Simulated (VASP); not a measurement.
# ZrTi2 (P1) in VASP: further runs, part 2 of 2

VASP 6.6.1. The steps go on from the part before.

### 4 Single point, PBEsol

This run uses another cell than the first one, of 18.75 Å³/atom, 1.005 times its volume.

INCAR

```
PREC     = Accurate       # precision mode
ENCUT    = 520            # plane-wave cutoff, eV
EDIFF    = 1E-7           # SCF threshold, eV
ISMEAR   = 1              # smearing method
SIGMA    = 0.05           # smearing width, eV
LREAL    = F              # projectors in reciprocal space
LASPH    = T              # aspherical terms in the spheres
NELM     = 100            # most SCF steps
ALGO     = Normal         # electronic algorithm
ISIF     = 2              # what is computed and relaxed
LWAVE    = F              # write WAVECAR
LCHARG   = F              # write CHGCAR
GGA      = PS             # functional
NBANDS   = 25             # bands
```

KPOINTS

```
Automatic mesh
0
Gamma
  5 5 7
```

POSCAR

```
ZrTi2
1.0
    4.7115765535     -0.0563936774      0.0187811981
   -2.4046244000      4.1326048047     -0.0056794343
    0.0119398336      0.0027245258      2.9086216062
Zr Ti
1 2
Direct
    0.9901800000      0.9909500000      0.9982100000
    0.6682100000      0.3380200000      0.5016300000
    0.3365000000      0.6670100000      0.4956000000
```

Potentials or basis: VASP PAW PBE potentials, release 64 (Zr_sv, Ti_sv).

Launch:

```
cat potpaw_PBE.64/Zr_sv/POTCAR potpaw_PBE.64/Ti_sv/POTCAR > POTCAR
mpirun -np 1 vasp_std > vasp.out
```

OUTCAR:

```text
PREC = Accurate
   ENCUT = 520
   EDIFF = 1E-7
   ISMEAR = 1
   LREAL = F
   LASPH = T
   NELM = 100
   ISIF = 2
   GGA = PS

 ion  position               nearest neighbor table
   1  0.990  0.991  0.998-   3 3.00   3 3.03   2 3.05   2 3.05   2 3.09   2 3.12   2 3.12   3 3.12
                             2 3.13   3 3.13   3 3.13   3 3.13
   2  0.668  0.338  0.502-   3 2.70   3 2.73   3 2.75   1 3.05   1 3.05   1 3.09   1 3.12   1 3.12
                             1 3.13
   3  0.337  0.667  0.496-   2 2.70   2 2.73   2 2.75   1 3.00   1 3.03   1 3.12   1 3.13   1 3.13
                             1 3.13

  LATTYP: Found a triclinic cell.
[... 866 lines left out ...]
     25      11.3376      0.00000

 [... further k-points ...]
[... 5 lines left out ...]
  --------------------------------------------------------------------------------------
  -------------------------------------------------------------------------------------
  Total       -0.9637739     -1.1589728      1.2597643      0.5162660     -0.0419536     -0.1336210
  in kB      -27.4568745    -33.0178818     35.8893219     14.7078608     -1.1952137     -3.8067168
  external PRESSURE =      -8.1951448 kB  Pullay stress =       0.0000000 kB

 VOLUME and BASIS-vectors are now :
 -----------------------------------------------------------------------------
  energy-cutoff  :      520.00
  volume of cell :       56.24
      direct lattice vectors                 reciprocal lattice vectors
     4.711576553 -0.056393677  0.018781198     0.213735681  0.124364272 -0.000993874
    -2.404624400  4.132604805 -0.005679434     0.002917551  0.243675429 -0.000240229
     0.011939834  0.002724526  2.908621606    -0.001374411 -0.000327224  0.343811412

 POSITION                                       TOTAL-FORCE (eV/Angst)
 -----------------------------------------------------------------------------------
      2.29436      4.04208      2.91638         0.127242      0.177689      0.001094
      2.34150      1.36059      1.46968         0.018527     -0.077462     -0.019970
     -0.01255      2.73886      1.44404        -0.145769     -0.100227      0.018876
 -----------------------------------------------------------------------------------
    total drift:                               -0.000041     -0.000142      0.000031

  FREE ENERGIE OF THE ION-ELECTRON SYSTEM (eV)
  ---------------------------------------------------
  free  energy   TOTEN  =       -25.6438423627 eV

  energy  without entropy=      -25.6441389880  energy(sigma->0) =      -25.64394124
```

OSZICAR:

```text
N       E                     dE             d eps       ncg     rms          rms(c)
DAV:   1     0.459810421855E+03    0.45981E+03   -0.18879E+04  4400   0.171E+03
DAV:   2     0.205372584192E+02   -0.43927E+03   -0.43038E+03  4579   0.505E+02
DAV:   3    -0.251534832064E+02   -0.45691E+02   -0.44381E+02  8124   0.143E+02
DAV:   4    -0.285860022584E+02   -0.34325E+01   -0.34064E+01  5999   0.349E+01
DAV:   5    -0.287600206237E+02   -0.17402E+00   -0.17396E+00  6754   0.694E+00    0.194E+01
DAV:   6    -0.276075645074E+02    0.11525E+01   -0.37377E+01  6037   0.367E+01    0.900E+00
DAV:   7    -0.257520815728E+02    0.18555E+01   -0.12277E+01  5937   0.177E+01    0.505E+00
DAV:   8    -0.256490104867E+02    0.10307E+00   -0.14415E+00  5846   0.947E+00    0.208E+00
DAV:   9    -0.256512692162E+02   -0.22587E-02   -0.58676E-01  6817   0.560E+00    0.191E+00
DAV:  10    -0.256421607912E+02    0.91084E-02   -0.16332E-01  6582   0.349E+00    0.715E-01
DAV:  11    -0.256440123852E+02   -0.18516E-02   -0.26390E-02  5146   0.137E+00    0.156E-01
DAV:  12    -0.256437564556E+02    0.25593E-03   -0.19461E-03  6182   0.330E-01    0.740E-02
DAV:  13    -0.256438299288E+02   -0.73473E-04   -0.17437E-04  5851   0.883E-02    0.506E-02
DAV:  14    -0.256438431243E+02   -0.13195E-04   -0.13867E-04  5816   0.764E-02    0.129E-02
DAV:  15    -0.256438423372E+02    0.78709E-06   -0.20909E-05  7022   0.293E-02    0.528E-03
DAV:  16    -0.256438423627E+02   -0.25545E-07   -0.87779E-07  5533   0.779E-03
   1 F= -.25643842E+02 E0= -.25643941E+02  d E =0.296625E-03
```

Run time: 82 s. Hardware: 1 thread of AMD EPYC 9R45 (Zen 5), shared host; peak memory 0.23 GiB.

Results:

| Item | Value |
| --- | --- |
| Free energy | -25.6438 eV |
| Pressure | -0.8 GPa |
| Largest force | 0.219 eV/Å |
| Band gap on the k mesh | zero (band 18 reaches 8.86 eV, above the bottom of band 19 at 8.56 eV) |

Forces on the atoms (eV/Å):
```
Zr   0.127  0.178  0.001
Ti   0.019 -0.077 -0.020
Ti  -0.146 -0.100  0.019
```

Caveat: the PAW data sets were made with another functional, which shifts forces and pressure a little.
